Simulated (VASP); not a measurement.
## Dynamics of ZrH at finite temperature

Wanted: temperature, pressure and structure of ZrH along a short trajectory. The start is a cell from a database of measured crystal structures.

Method: PBEsol; plane waves and PAW (Zr_sv, H), in VASP 6.6.1.

Most raw output is cut from this account.

### Step 1. The structure

Symmetry: P4_2/mmc, No. 131, tetragonal system. Conventional cell: a = 3.243 Å, b = 3.243 Å, c = 4.948 Å, α = 90.00°, β = 90.00°, γ = 90.00°. Nearest to Zr lie 4 H at 2.04 Å. H has 4 Zr at 2.04 Å nearest. Farther neighbours are not listed.

Coordinates:

```
Zr H
1.0
     3.24279    0.00000    0.00000
     0.00000    3.24279    0.00000
     0.00000    0.00000    4.94800
Zr H
2 2
Direct
  0.50000 0.00000 0.50000
  0.00000 0.50000 0.00000
  0.00000 0.00000 0.25000
  0.00000 0.00000 0.75000
```

### Step 2. Relax the host

The later steps need the crystal at this functional's own lattice; a raised cutoff keeps the stress reliable while the cell changes.

Contents of INCAR:

```
SYSTEM = ZrH
PREC = Accurate
ENCUT = 350
EDIFF = 1E-06
NELM = 120
ISMEAR = 0
SIGMA = 0.1
LREAL = .FALSE.
ALGO = Normal
GGA = PS
NBANDS = 19
LASPH = .TRUE.
LORBIT = 11
LWAVE = .FALSE.
LCHARG = .FALSE.
KPAR = 4
IBRION = 2
NSW = 40
ISIF = 3
EDIFFG = -0.02
POTIM = 0.4
```

Contents of POSCAR:

```
ZrH
1.0
    3.2427916985      0.0000000000      0.0000000000
    0.0000000000      3.2427916985      0.0000000000
    0.0000000000      0.0000000000      4.9480000000
Zr H
2 2
Direct
    0.5000000000      0.0000000000      0.5000000000
    0.0000000000      0.5000000000      0.0000000000
    0.0000000000      0.0000000000      0.2500000000
    0.0000000000      0.0000000000      0.7500000000
```

Contents of KPOINTS:

```
Automatic mesh
0
Gamma
6 6 4
0 0 0
```

Potentials, in the order of the species: Zr_sv and H (PBE family, release 64).

Launch:

```
mpirun -np 4 vasp_std
```

The job ended after 29 s (4 MPI ranks of AMD EPYC 7R43, shared host; peak memory 0.46 GiB; 1.8 min of CPU time).

The k-mesh is coarse for a metal. The PAW data sets were made with PBE, which is usual practice but a small mismatch for other functionals. The run keeps the 16 symmetry operations of its start, so it cannot find a distortion of lower symmetry.

Relaxation path:

| step | energy less that of the first step (eV) | largest force (eV/Å) | pressure (GPa) | volume (Å³) |
| --- | --- | --- | --- | --- |
| 1 | 0.0000 | 0.0000 | -3.60 | 52.03 |
| 2 | -0.0192 | 0.0000 | 0.46 | 50.29 |
| 3 | -0.0193 | 0.0000 | 0.17 | 50.41 |
| 4 | -0.0212 | 0.0000 | 0.13 | 50.39 |
| 5 | -0.0246 | 0.0000 | 0.02 | 50.33 |

| conventional cell, symmetrised | before | after | change |
| --- | --- | --- | --- |
| a (Å) | 3.243 | 3.179 | -2.0 % |
| b (Å) | 3.243 | 3.179 | -2.0 % |
| c (Å) | 4.948 | 4.982 | +0.7 % |
| volume (Å³/atom) | 13.01 | 12.58 | -3.3 % |

Final coordinates:

```xyz
4
Lattice="3.1785 0.0000 0.0000 0.0000 3.1785 0.0000 0.0000 0.0000 4.9817" Properties=species:S:1:pos:R:3 pbc="T T T"
Zr    1.5893    0.0000    2.4908
Zr    0.0000    1.5893    0.0000
H     0.0000    0.0000    1.2454
H     0.0000    0.0000    3.7363
```

Numbers from this step:

```
electronic cycles       : 39
electrons               : 26
free energy (TOTEN)     : -26.65 eV
energy at zero smearing : -26.64 eV
Fermi energy            : 8.359 eV
metallic                : yes
```

The run ended after 5 ionic steps, 0.025 eV below its first step, once forces and stress met EDIFFG = -0.02.

### Step 3. Molecular dynamics

System of this step: ZrH. Symmetry: P4_2/mmc, No. 131, tetragonal system. Conventional cell: a = 3.179 Å, b = 3.179 Å, c = 4.982 Å, α = 90.00°, β = 90.00°, γ = 90.00°. Nearest to Zr lie 4 H at 2.02 Å. H has 4 Zr at 2.02 Å nearest. Farther neighbours are not listed.

Few k-points, a looser threshold and, at fixed cell, a modest cutoff make many steps affordable, at some cost in the accuracy of forces and more in that of pressure. The electronic smearing is set to the highest ionic temperature of the stage, and to no less than 300 K.

Contents of INCAR:

```
SYSTEM = ZrH
PREC = Normal
ENCUT = 220
EDIFF = 1E-04
NELM = 120
ISMEAR = -1
SIGMA = 0.0776
LREAL = Auto
ALGO = VeryFast
GGA = PS
NBANDS = 128
LASPH = .TRUE.
LWAVE = .FALSE.
LCHARG = .FALSE.
KPAR = 4
IBRION = 0
NSW = 150
POTIM = 0.5
TEBEG = 900
TEEND = 900
ISYM = 0
ISIF = 2
NELMIN = 4
MAXMIX = 40
NBLOCK = 1
RANDOM_SEED = 287086 0 0
NWRITE = 1
MDALGO = 5
CSVR_PERIOD = 20
```

Contents of POSCAR:

```
ZrH
1.0
   -3.1785351735      3.1785351735      4.9816787965
    3.1785351735     -3.1785351735      4.9816787965
    6.3570703470      6.3570703470     -9.9633575930
Zr H
16 16
Direct
    0.2500000000      0.5000000000      0.1250000000
    0.7500000000      0.0000000000      0.1250000000
    0.7500000000      0.5000000000      0.3750000000
    0.2500000000      0.0000000000      0.3750000000
    0.2500000000      0.5000000000      0.6250000000
    0.7500000000      0.0000000000      0.6250000000
    0.7500000000      0.5000000000      0.8750000000
    0.2500000000      0.0000000000      0.8750000000
    0.2500000000      0.0000000000      0.1250000000
    0.7500000000      0.5000000000      0.1250000000
    0.7500000000      0.0000000000      0.3750000000
    0.2500000000      0.5000000000      0.3750000000
    0.2500000000      0.0000000000      0.6250000000
    0.7500000000      0.5000000000      0.6250000000
    0.7500000000      0.0000000000      0.8750000000
    0.2500000000      0.5000000000      0.8750000000
    0.1250000000      0.1250000000      0.0000000000
    0.6250000000      0.6250000000      0.0000000000
    0.6250000000      0.1250000000      0.2500000000
    0.1250000000      0.6250000000      0.2500000000
    0.1250000000      0.1250000000      0.5000000000
    0.6250000000      0.6250000000      0.5000000000
    0.6250000000      0.1250000000      0.7500000000
    0.1250000000      0.6250000000      0.7500000000
    0.3750000000      0.3750000000      0.0000000000
    0.8750000000      0.8750000000      0.0000000000
    0.8750000000      0.3750000000      0.2500000000
    0.3750000000      0.8750000000      0.2500000000
    0.3750000000      0.3750000000      0.5000000000
    0.8750000000      0.8750000000      0.5000000000
    0.8750000000      0.3750000000      0.7500000000
    0.3750000000      0.8750000000      0.7500000000
```

Contents of KPOINTS:

```
Automatic mesh
0
Gamma
2 2 2
0 0 0
```

Launch:

```
mpirun -np 4 vasp_std
```

Wall time 56 min (4 MPI ranks); peak memory 1.4 GiB.

Rows from the run:

| time (fs) | T (K) | potential (meV/atom) |
| --- | --- | --- |
| 0.5 | 915 | 0.0 |
| 5.5 | 466 | 55.3 |
| 10.5 | 591 | 30.4 |
| 15.5 | 679 | 28.1 |
| 20.5 | 429 | 73.4 |
| 25.5 | 727 | 38.8 |
| 30.5 | 529 | 64.7 |
| 35.5 | 487 | 83.9 |
| 40.0 | 620 | 79.6 |
| 45.0 | 473 | 103.8 |
| 50.0 | 527 | 102.8 |
| 55.0 | 605 | 105.0 |
| 60.0 | 588 | 119.8 |
| 65.0 | 604 | 122.7 |
| 70.0 | 656 | 128.7 |
| 75.0 | 618 | 141.9 |

Mean square displacement at the end: Zr 0.052 Å², H 0.098 Å².

Positions (Å) and forces (eV/Å) at 75.0 fs:

```xyz
32
Lattice="-3.179 3.179 4.982 3.179 -3.179 4.982 6.357 6.357 -9.963" Properties=species:S:1:pos:R:3:forces:R:3 pbc="T T T"
Zr    1.522    0.019    2.461   -1.149   -0.253   -1.207
Zr   -1.559    3.075    2.748   -1.065    0.221   -1.720
Zr    1.721    3.056    2.639   -1.896   -0.152   -0.031
Zr    4.684    0.087    2.488    0.690    0.034    0.151
Zr    4.856    3.282   -2.534   -0.844   -0.690    0.526
Zr    4.709    3.374    2.529   -0.299   -1.128   -0.041
Zr    4.712    6.213   -2.526    2.402    0.394    0.212
Zr    7.898    3.441   -2.684    0.192   -1.205    0.971
Zr    3.034   -1.489    4.724    0.583   -0.593    0.551
Zr   -0.031    1.376    5.035    0.304    1.103   -0.532
Zr    0.263    4.759    0.179   -1.105   -0.948   -0.095
Zr    3.143    1.513   -0.209   -0.163    0.305    1.272
Zr    6.168    1.702   -0.037    0.993   -0.878    0.329
Zr    3.303    4.702    0.057   -0.447   -0.595   -0.319
Zr    3.222    7.915   -4.730   -0.242   -0.376   -1.615
Zr    6.393    4.669   -5.154   -0.372    0.234    2.092
H     0.029    0.096    1.090   -0.252    0.593    0.251
H     0.517   -0.037    6.089   -0.587   -1.101    0.377
H    -0.171    2.920    1.279    0.644    0.742    0.171
H     3.235    0.027    1.098   -0.357   -0.446    0.441
H     3.351    3.201   -3.723   -1.070    0.474   -0.178
H     3.017    2.869    1.329    1.207    0.633   -0.792
H     3.137    6.092   -3.392   -0.958    0.189   -1.478
H     6.231    3.237   -3.801    0.829   -0.327   -0.495
H     6.112    5.970   -6.392    0.297    1.777   -0.675
H     6.217    6.137   -1.176    0.345    0.438    0.020
H    -0.051    2.956    3.807    1.131    0.135    0.326
H     2.842    0.315    3.651    1.854   -0.175    1.117
H     3.331    3.058   -1.358   -0.760    0.795    0.166
H     3.267    2.941    3.907   -0.120    1.294   -0.629
H     3.231    6.329   -1.315   -0.495   -0.659    0.037
H     6.342    3.243   -1.354    0.698    0.172    0.794
```

Numbers from this step:

```yaml
electronic_cycles: 643
electrons: 208
mean_temperature_over_the_second_half: 575.1 K
mean_potential_energy_over_the_second_half: -6.525 eV/atom
```

Second half of the stage. Table of pair distribution g(r) by r; read off at these points:

| r (Å) | Zr-Zr | Zr-H | H-H |
| --- | --- | --- | --- |
| 0.04 | 0 | 0 | 0 |
| 0.21 | 0 | 0 | 0 |
| 0.39 | 0 | 0 | 0 |
| 0.56 | 0 | 0 | 0 |
| 0.64 | 0 | 0 | 0 |
| 0.81 | 0 | 0 | 0 |
| 0.99 | 0 | 0 | 0 |
| 1.16 | 0 | 0 | 0 |
| 1.33 | 0 | 0 | 0 |
| 1.50 | 0 | 0 | 0 |
| 1.67 | 0 | 0 | 0 |
| 1.84 | 0 | 2.40 | 0 |
| 1.93 | 0 | 5.75 | 0 |
| 2.10 | 0 | 5.11 | 0.035 |
| 2.27 | 0 | 0.916 | 0.745 |
| 2.44 | 0 | 0.013 | 1.38 |
| 2.61 | 0 | 0 | 1.07 |
| 2.79 | 0 | 0 | 0.802 |
| 2.96 | 0.817 | 0 | 1.18 |
| 3.04 | 2.35 | 0 | 1.06 |
| 3.21 | 4.63 | 0.112 | 1.32 |
| 3.30 | 5.34 | 0.187 | 1.26 |
| 3.39 | 3.39 | 0.419 | 0.764 |
| 3.56 | 1.80 | 1.27 | 0.31 |
| 3.73 | 0.16 | 2.63 | 0.685 |
| 3.90 | 0 | 2.55 | 1.99 |
| 4.07 | 0 | 1.69 | 2.00 |
| 4.16 | 0.076 | 1.04 | 1.63 |
| 4.33 | 0.989 | 0.422 | 1.3 |
| 4.50 | 0.372 | 0.085 | 0.676 |
| 4.67 | 1.09 | 0.375 | 0.838 |
| 4.84 | 0.324 | 0.99 | 0.865 |
| 5.01 | 0.104 | 1.68 | 1.12 |
| 5.19 | 0.254 | 1.53 | 1.49 |
| 5.36 | 1.07 | 0.74 | 0.691 |
| 5.44 | 2.12 | 0.442 | 0.361 |
| 5.61 | 2.14 | 0.574 | 0.405 |
| 5.79 | 2.78 | 1.05 | 0.852 |
| 5.96 | 1.23 | 1.27 | 0.832 |

Beyond half the shortest lattice vector, 3.4 Å, g(r) counts periodic images.

From every step, with the plain mean of all displacements taken off; figures from the saved frames alone differ a little. Table of mean square displacement by time:

| time (fs) | Zr (Å²) | H (Å²) |
| --- | --- | --- |
| 2.5 | 3.0e-4 | 0.0128 |
| 5.0 | 9.0e-4 | 0.0334 |
| 7.5 | 0.0016 | 0.0353 |
| 10.0 | 0.0023 | 0.0216 |
| 12.5 | 0.0033 | 0.0115 |
| 15.0 | 0.0048 | 0.0164 |
| 17.5 | 0.0065 | 0.0327 |
| 20.0 | 0.0082 | 0.0436 |
| 22.5 | 0.0099 | 0.0353 |
| 25.0 | 0.0118 | 0.0153 |
| 27.5 | 0.014 | 0.0104 |
| 30.0 | 0.0164 | 0.0271 |
| 32.5 | 0.0188 | 0.0461 |
| 35.0 | 0.0213 | 0.0517 |
| 37.5 | 0.0241 | 0.0497 |
| 40.0 | 0.0274 | 0.0502 |
| 42.5 | 0.0306 | 0.0541 |
| 45.0 | 0.0332 | 0.0555 |
| 47.5 | 0.0351 | 0.051 |
| 50.0 | 0.037 | 0.0433 |
| 52.5 | 0.039 | 0.0381 |
| 55.0 | 0.0411 | 0.0404 |
| 57.5 | 0.0429 | 0.0486 |
| 60.0 | 0.0447 | 0.056 |
| 62.5 | 0.0467 | 0.0647 |
| 65.0 | 0.0491 | 0.0754 |
| 67.5 | 0.0512 | 0.084 |
| 70.0 | 0.0528 | 0.0882 |
| 72.5 | 0.0538 | 0.0904 |

### Step 4. Summary of results

* stage 1 (csvr, 900 to 900 K): mean temperature over the second half 575 K

In words: Over the second half of the last stage the temperature averages 575 K, against a target of 900 K at its end. The stage lasts 74 fs, and over its second half the mean square displacements average 0.041 Å² for Zr and 0.060 Å² for H. The run is short and the cell small, so averages carry sampling noise and a crystal can overheat past its melting point. The potential energy still drifts in the second half, so the structure has not settled and the averages are not those of equilibrium. Pair distances beyond half the cell's width count periodic images.

[Lines on the potential files, build, host, timing and source positions are cut from VASP's logs without a mark.]

[Logs are printed without paths, hosts, clocks, repeated set-up lines and the standing remarks that a program may print on its own settings, such as how far it seeks lower states.]

[Hosts, paths, dates, database ids (printed as entryN), source tags and the programs' standing remarks are cut or masked in the printed files.]

[Runs that stopped without an error message from VASP are left out.]
